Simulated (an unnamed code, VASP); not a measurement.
# NiSe (Sederholmite) in two plane-wave programs

One calculation is typed for both programs; each brings its own data sets and cutoff. How far apart do they land? The cell comes out of the VASP series on this material, whose earlier steps may have relaxed, scaled or displaced it; both programs get it as it stands.

Method: plane waves, with VASP 6.6.1 beside it; relaxation of cell and atoms at PBEsol with D3(BJ), in the unnamed code.

## Step 1: Starting point

Symmetry: P6_3/mmc, No. 194, hexagonal system. The conventional cell has a = 3.612 Å, b = 3.612 Å, c = 5.069 Å, α = 90.00°, β = 90.00°, γ = 120.00°. Se has 6 Ni at 2.44 Å nearest. Ni has 6 Se at 2.44 Å and 2 Ni at 2.53 Å nearest. Farther neighbours and most contacts between anions are not listed.

Structure file:

```cif
data_structure
_symmetry_space_group_name_H-M 'P6_3/mmc'
_symmetry_Int_Tables_number 194
_cell_length_a 3.6123
_cell_length_b 3.6123
_cell_length_c 5.0687
_cell_angle_alpha 90.000
_cell_angle_beta 90.000
_cell_angle_gamma 120.000
_cell_volume 57.28
loop_
_atom_site_label
_atom_site_type_symbol
_atom_site_symmetry_multiplicity
_atom_site_Wyckoff_symbol
_atom_site_fract_x
_atom_site_fract_y
_atom_site_fract_z
_atom_site_occupancy
Se1 Se 2 c 0.66667 0.33333 0.75000 1
Ni1 Ni 2 a 0.00000 0.00000 0.50000 1
```

## Step 2: unnamed code: relaxation of cell and atoms, PBEsol with D3(BJ)

The unnamed code runs on its default PAW (the set named soft_2) files.

The relaxed volume is the usual yardstick between codes: its relative difference is about their pressure difference at one cell divided by the bulk modulus.

Contents of input.yaml:

```yaml
crystal:
  lattice:
    - [3.6122670623, 0.0, 0.0]
    - [-1.8061335312, 3.1283150412, 0.0]
    - [0.0, 0.0, 5.0686750273]
  atoms:
    - { symbol: Se, position: [0.6666666667, 0.3333333333, 0.75] }
    - { symbol: Se, position: [0.3333333333, 0.6666666667, 0.25] }
    - { symbol: Ni, position: [0.0, 0.0, 0.5], spin: 1.0 }
    - { symbol: Ni, position: [0.0, 0.0, 0.0], spin: -1.0 }
hamiltonian:
  xc: pbesol
  pseudopotentials: { kind: paw }
  dispersion: d3bj
magnetization:
  spin_polarized: true
kpoints:
  mp_grid: { grid: [12, 12, 6] }
scf:
  occupations: { method: gaussian, width: 0.05 }
relax:
  f_tol: 0.01
  max_steps: 60
  cell: { stress_tol: 0.05 }
output:
  forces: true
  stress: true
```

Command:

```console
dft run input.yaml --threads 4 --pin off --max-ram 9216MiB --backend cpu --events-out ev --progress --plain --runs-dir out
```

Numbers of over 12 decimals in the logs are rounded to 6 here.

The program printed:

```text
Engine: dft, aarch64-unknown-linux-gnu
Pseudopotentials: kind: paw
Pseudopotential: Se, paw, valence charge 16, recommended cutoff 420 eV (normal), Se.paw
Pseudopotential: Ni, paw, valence charge 18, recommended cutoff 420 eV (normal), Ni.paw
Functional definition: PBEsol
  exchange = pbesol_x
  correlation = pbesol_c
Crystal: 4 atoms, lattice volume = 57.278 Å³
Basis set: ecut = 420 eV, 1109 PW (Γ), exchange–correlation on 50×50×72 points (8 copies of the dense FFT grid, shifted against one another)
Bands: 42, of which v1, the nominal top of the filled ones, is band 34 counted from 1 (33 counted from 0)
Symmetry: 12 space group operations
Space group: P-3m1 (ITA 164), of the structure as read, at distance tolerance 3.9e-5 Å
Magnetic group: BNS 194.269 (UNI 1499), of the structure as read, at distance tolerance 3.9e-5 Å
k-points: 100 of 864
Non-local potential: Se, projectors of the file, l = 0: 2, l = 1: 2, l = 2: 3, l = 3: 1
Non-local potential: Ni, projectors of the file, l = 0: 3, l = 1: 2, l = 2: 3, l = 3: 1
PAW form: soft (Blöchl's): semilocal exchange-correlation on the pseudo side does not see the compensation charge
PAW frozen core: Se, regenerated for the run's functional, and the local potential with it (the file was generated under x = pbe(κ = 0.804, μ = 0.219515), c = pbe(β = 0.066725))
PAW frozen core: Ni, regenerated for the run's functional, and the local potential with it (the file was generated under x = pbe(κ = 0.804, μ = 0.219515), c = pbe(β = 0.066725))
PAW one-centre angular grid: Se, 590 points (default); XC on 64 Gauss nodes
PAW one-centre angular grid: Ni, 590 points (default); XC on 64 Gauss nodes
Initial density: superposition of atomic densities (chi_scale 0.1, normalization cell)
Starting moments: Σ|m| = 2 μB on 2 of 4 sites
Starting magnetic order: altermagnet, g-wave, bulk spin-momentum locking; spin-degenerate planes through Γ normal to [0 0 1], [1 -1 0], [1 2 0], [2 1 0] of the run's lattice
Initial wavefunctions: pseudopotential atomic-orbital guess
Functional: x = pbesol(κ = 0.804, μ = 0.123457), c = pbesol(β = 0.046)
iter 1 solved again at ethr=7.54e-4 eV; its pass at ethr=3.10e-3 eV (dr2=5.13e-1 eV) is discarded
SCF iter   1: F=—  HF=-22456.995944 eV  |F-HF|=—  |Δ(HF+E_count)|=         —  Δρ=2.66e-2 (↑2.66e-2 ↓2.66e-2)  dr2=5.16e-1  dr2_m=1.43e-1  M=-0.000 μB ∫|m|=1.713 μB  β_m=0.30  ethr=7.54e-4  ⟨swp⟩=1.2  Hψ=39056  notcnv=0
Mixer restart at iter 1: flushing history
preconditioner: auto → Kerker (q_TF=auto, 2.807 Å⁻¹)  [metal: Δε(μ)=0.006 eV  Ē_g=9.515 eV  σ=0.050 eV  W_gap=0.07  n_scr=22 (ndim 8)  ℏωp=27.8 eV  f_vac=0.000  D(μ)=3.23/eV (n_scr^D=34)]
spin=Collinear: Kerker preconditioning applied to the charge; magnetization (m = ρ↑ − ρ↓) channel mixes plain (no charge-response kernel on spin).
SCF iter   2: F=—  HF=-22458.339891 eV  |F-HF|=—  |Δ(HF+E_count)|=    1.34e0  Δρ=2.68e-2 (↑2.68e-2 ↓2.67e-2)  dr2=8.56e-1  dr2_m=1.49e-1  M=0.000 μB ∫|m|=1.547 μB  β_m=0.65  ethr=7.54e-4  ⟨swp⟩=2.0  Hψ=9969  notcnv=0
SCF iter   3: F=—  HF=-22460.276830 eV  |F-HF|=—  |Δ(HF+E_count)|=    1.94e0  Δρ=2.61e-2 (↑2.61e-2 ↓2.61e-2)  dr2=9.19e-1  dr2_m=1.99e-1  M=-0.000 μB ∫|m|=1.309 μB  β_m=0.39  ethr=7.54e-4  ⟨swp⟩=3.0  Hψ=13306  notcnv=0
SCF iter   4: F=—  HF=-22460.641133 eV  |F-HF|=—  |Δ(HF+E_count)|=   3.64e-1  Δρ=2.11e-2 (↑2.11e-2 ↓2.11e-2)  dr2=5.49e-1  dr2_m=1.20e-1  M=-0.000 μB ∫|m|=1.107 μB  β_m=0.25  ethr=7.54e-4  ⟨swp⟩=2.0  Hψ=11010  notcnv=0  defer=574
SCF iter   5: F=—  HF=-22460.935171 eV  |F-HF|=—  |Δ(HF+E_count)|=   2.94e-1  Δρ=1.33e-2 (↑1.33e-2 ↓1.33e-2)  dr2=8.34e-2  dr2_m=5.10e-2  M=-0.000 μB ∫|m|=0.944 μB  β_m=0.83  ethr=7.54e-4  ⟨swp⟩=2.9  Hψ=11821  notcnv=0  defer=574
SCF iter   6: F=—  HF=-22461.184192 eV  |F-HF|=—  |Δ(HF+E_count)|=         —  Δρ=1.55e-2 (↑1.54e-2 ↓1.55e-2)  dr2=2.03e-1  dr2_m=5.92e-2  M=-0.000 μB ∫|m|=0.299 μB  β_m=0.83  ethr=1.23e-4  ⟨swp⟩=3.0  Hψ=15040  notcnv=0  defer=576
Mixer restart at iter 6: flushing history
SCF iter   7: F=—  HF=-22461.251805 eV  |F-HF|=—  |Δ(HF+E_count)|=   6.76e-2  Δρ=1.73e-2 (↑1.73e-2 ↓1.71e-2)  dr2=2.90e-1  dr2_m=2.82e-2  M=0.000 μB ∫|m|=0.174 μB  β_m=0.68  ethr=1.23e-4  ⟨swp⟩=3.0  Hψ=17220  notcnv=0  defer=576
SCF iter   8: F=—  HF=-22461.174886 eV  |F-HF|=—  |Δ(HF+E_count)|=   7.69e-2  Δρ=8.34e-3 (↑8.23e-3 ↓8.34e-3)  dr2=6.18e-2  dr2_m=1.50e-2  M=-0.000 μB ∫|m|=0.166 μB  β_m=0.71  ethr=1.23e-4  ⟨swp⟩=3.0  Hψ=18703  notcnv=0  defer=582
SCF iter   9: F=—  HF=-22461.162565 eV  |F-HF|=—  |Δ(HF+E_count)|=   1.23e-2  Δρ=3.01e-3 (↑3.01e-3 ↓2.84e-3)  dr2=2.71e-3  dr2_m=3.65e-3  M=0.000 μB ∫|m|=0.075 μB  β_m=0.86  ethr=9.10e-5  ⟨swp⟩=2.1  Hψ=11501  notcnv=0  defer=582
SCF iter  10: F=—  HF=-22461.162376 eV  |F-HF|=—  |Δ(HF+E_count)|=   1.89e-4  Δρ=1.51e-3 (↑5.79e-4 ↓1.51e-3)  dr2=4.12e-4  dr2_m=5.43e-4  M=-0.000 μB ∫|m|=0.030 μB  β_m=0.75  ethr=3.99e-6  ⟨swp⟩=2.0  Hψ=13037  notcnv=0  defer=582
SCF iter  11: F=—  HF=-22461.162195 eV  |F-HF|=—  |Δ(HF+E_count)|=   1.81e-4  Δρ=1.02e-3 (↑1.02e-3 ↓4.57e-4)  dr2=7.67e-4  dr2_m=5.26e-5  M=0.000 μB ∫|m|=0.009 μB  β_m=0.59  ethr=6.05e-7  ⟨swp⟩=2.0  Hψ=15390  notcnv=0  defer=582
SCF iter  12: F=—  HF=-22461.162143 eV  |F-HF|=—  |Δ(HF+E_count)|=   5.29e-5  Δρ=1.87e-4 (↑1.53e-4 ↓1.87e-4)  dr2=2.28e-5  dr2_m=4.47e-6  M=-0.000 μB ∫|m|=0.004 μB  β_m=0.56  ethr=6.05e-7  ⟨swp⟩=2.0  Hψ=10796  notcnv=0  defer=582
SCF iter  13: F=—  HF=-22461.162153 eV  |F-HF|=—  |Δ(HF+E_count)|=   1.00e-5  Δρ=4.52e-5 (↑3.87e-5 ↓4.52e-5)  dr2=1.57e-7  dr2_m=8.31e-7  M=-0.000 μB ∫|m|=0.002 μB  β_m=0.78  ethr=3.35e-8  ⟨swp⟩=2.9  Hψ=14852  notcnv=0  defer=582
SCF iter  14: F=—  HF=-22461.162153 eV  |F-HF|=—  |Δ(HF+E_count)|=   2.38e-7  Δρ=6.69e-6 (↑5.96e-6 ↓6.69e-6)  dr2=5.57e-8  dr2_m=7.76e-9  M=-0.000 μB ∫|m|=0.000 μB  β_m=0.89  ethr=2.30e-10  ⟨swp⟩=2.0  Hψ=15203  notcnv=0  defer=582
SCF iter  15: F=—  HF=-22461.162153 eV  |F-HF|=—  |Δ(HF+E_count)|=   1.54e-8  Δρ=4.57e-6 (↑4.57e-6 ↓3.75e-6)  dr2=3.52e-8  dr2_m=1.60e-10  M=-0.000 μB ∫|m|=0.000 μB  β_m=0.95  ethr=8.20e-11  ⟨swp⟩=2.2  Hψ=10693  notcnv=0  defer=582
SCF iter  16: F=—  HF=-22461.162153 eV  |F-HF|=—  |Δ(HF+E_count)|=   1.88e-9  Δρ=1.01e-6 (↑5.83e-7 ↓1.01e-6)  dr2=9.28e-10  dr2_m=3.63e-11  M=-0.000 μB ∫|m|=0.000 μB  β_m=0.97  ethr=5.18e-11  ⟨swp⟩=2.0  Hψ=9976  notcnv=0  defer=582
SCF iter  17: F=-22461.162153 eV  HF=-22461.162153 eV  |F-HF|=3.73e-8  |Δ(HF+E_count)|=   2.12e-9  Δρ=4.40e-6 (↑4.40e-6 ↓4.40e-6)  dr2=3.87e-8  dr2_m=5.04e-14  M=-0.000 μB ∫|m|=0.000 μB  ethr=1.36e-12  ⟨swp⟩=1.4  Hψ=23798  notcnv=0
WARN: the starting moments were not kept: the SCF closed with an absolute magnetisation of 3.1e-7 μB, where they sum to 2 μB in size (2 sites). That is at most 0.1 of that sum. Measured as dr2_m measures the in/out step, that magnetisation stands 1.7e-14 eV from none, at or under the dr2_threshold of 1.0e-7 eV: it is no larger than a step whose dr2_m would equal this threshold. The system may hold no moment; this SCF [...]
SCF 1 converged in 17 iterations: F = -22461.162153 eV  dr2 = 3.87e-8
  greatest PAW one-centre occupation: 1.001 electrons in one spin orbital (limit 2), on the Ni atom at site 2 (counted from 0), in its partial waves of l = 1
relax step   1: F+E_penalty+E_count = -22461.16215277 eV  Δ(F+E_penalty+E_count) = +0.000e0 eV  max|allowed force component| = 3.478e-5 eV/Å  Δτ_max = 0.0000 Å  P = -0.315 GPa  Ω = 57.278 Å³  (17 SCF iters, dr2 threshold 1.00e-7 eV, accepted)
[...]
relax step   2: F+E_penalty+E_count = -22461.16228445 eV  Δ(F+E_penalty+E_count) = -1.317e-4 eV  max|allowed force component| = 4.699e-6 eV/Å  Δτ_max = 0.0000 Å  P = -0.094 GPa  Ω = 57.190 Å³  energy of the carried Pulay correction = +1.924e-5 eV  (8 SCF iters, dr2 threshold 2.78e-7 eV, accepted)
[...]
relax step   3: F+E_penalty+E_count = -22461.16230566 eV  Δ(F+E_penalty+E_count) = -2.121e-5 eV  max|allowed force component| = 2.695e-5 eV/Å  Δτ_max = 0.0000 Å  P = +0.001 GPa  Ω = 57.152 Å³  energy of the carried Pulay correction = +2.778e-5 eV  (8 SCF iters, dr2 threshold 3.52e-8 eV, accepted)
[...]
relax step   4: F+E_penalty+E_count = -22461.16227502 eV  Δ(F+E_penalty+E_count) = +3.064e-5 eV  max|allowed force component| = 2.349e-5 eV/Å  Δτ_max = 0.0000 Å  P = +0.001 GPa  Ω = 57.152 Å³  stress off target by 7.05e-3 GPa  SCF on the basis re-selected at this cell (its energy is not comparable with the rows above)  (8 SCF iters)
basis re-selected at this cell: Δ(F+E_penalty+E_count) = +3.064e-5 eV, ΔP = +0.001 GPa vs the last step (what re-selecting the basis moved, of the pressure what is left beyond the Pulay correction that the steps carried, after the strain that the cell walked since its last selection, with what the two solves' SCF thresholds leave and, on support functions, any second-order correction that the steps lacked; it is no m [...]
SCF converged after 8 iterations
Magnetization: 0.0000 μB (34.0000 up, 34.0000 down)
Absolute magnetization: 0.0000 μB (∫|ρ↑−ρ↓|, with the PAW one-centre terms)
Spin contamination: 0.0000 ħ² per cell (⟨S²⟩ above its minimum at these occupations)
Per-site moments (μB) at R_I (Å): [(5.988474172937557e-10, 1.005918), (5.988475702252265e-10, 1.005918), (4.789514413906168e-7, 1.005918), (-4.7649861464555474e-7, 1.005919)]
Free energy (F): -22461.162275 eV
Harris-Foulkes:  -22461.162275 eV  (|F-HF|=3.64e-12)
Internal energy: -22461.156790 eV  (E = F + TS)
E sigma→0 (E₀):  -22461.159533 eV
Entropy (-TS):   -0.005485 eV (-1.371 meV/atom)
Fermi energy:    15.634873 eV
--- Per-component energies (eV) ---
  E_band       = -1231.607595
  E_kinetic    = 810.442435
  E_local      = -11739.359621  (includes V_loc(G=0)·N_el)
  E_nonlocal   = 104.217260
  E_hartree    = 5322.445143
  E_xc         = -377.343612
  E_vxc        = -417.274852  (∫ρ·V_xc dr)
  E_paw        = -6938.400248  (= ΣΔE_a)
  E_vpaw       = -634.522736  (= ΣTr[D̂ρ^β])
  E_aug_tail   = -0.000159  (compensation charges beyond the density's cutoff)
  E_ewald      = -9643.890038
  E_disp       = -1.679429  (pairwise vdW)
  E_core_change = 2.411479  (= ΣΔE_core)
  E_smearing   = -0.005485  (= −TS)
  E_closure    = -0.000000  (closes the sum)
  Σ components = -22461.162275   (vs F -22461.162275, Δ=0.00e0)
--- Forces (eV/Å), atoms counted from 1 ---
  atom   1  Se     0.00000000     0.00000000     0.00002349
  atom   2  Se    -0.00000000    -0.00000000    -0.00002349
  atom   3  Ni     0.00000000    -0.00000000     0.00000000
  atom   4  Ni     0.00000000    -0.00000000     0.00000000
  max |Σ_I F_I| component: 4.63e-18 eV/Å
--- Stress (GPa, compression-positive) ---
        0.005756       0.000000      -0.000000
        0.000000       0.005756       0.000000
       -0.000000       0.000000      -0.007046
  P = ⅓ Tr σ = 0.0015 GPa (0.015 kbar)
--- Relaxed structure (3 steps of the walk, 3 accepted, 1 SCFs on fresh bases) ---
  F+E_penalty+E_count = -22461.16227502 eV   max|allowed force component| = 2.349e-5 eV/Å   (the final SCF, on the basis selected at the relaxed cell)
  cell:  # Å, volume = 57.1519 Å³
    - [3.609985, 2.884919776298127e-11, 0]
    - [-1.804993, 3.126339, 0]
    - [0, 0, 5.063947]
  atoms:
    - { symbol: Se, position: [0.666667, 0.333333, 0.750000] }
    - { symbol: Se, position: [0.333333, 0.666667, 0.250000] }
    - { symbol: Ni, position: [0, 0, 0.5] }
    - { symbol: Ni, position: [0, 0, 0] }
```

It took 61 s on 4 threads of Arm Neoverse N1, shared host; peak memory 0.67 GiB.

[end of part 1 of 2]

[Lines on the potential files, build, host, timing and source positions are cut from VASP's logs without a mark.]

[Logs are printed without paths, hosts, clocks, repeated set-up lines and the standing remarks that a program may print on its own settings, such as how far it seeks lower states.]

[Hosts, paths, dates, database ids (printed as entryN), source tags and the programs' standing remarks are cut or masked in the printed files.]
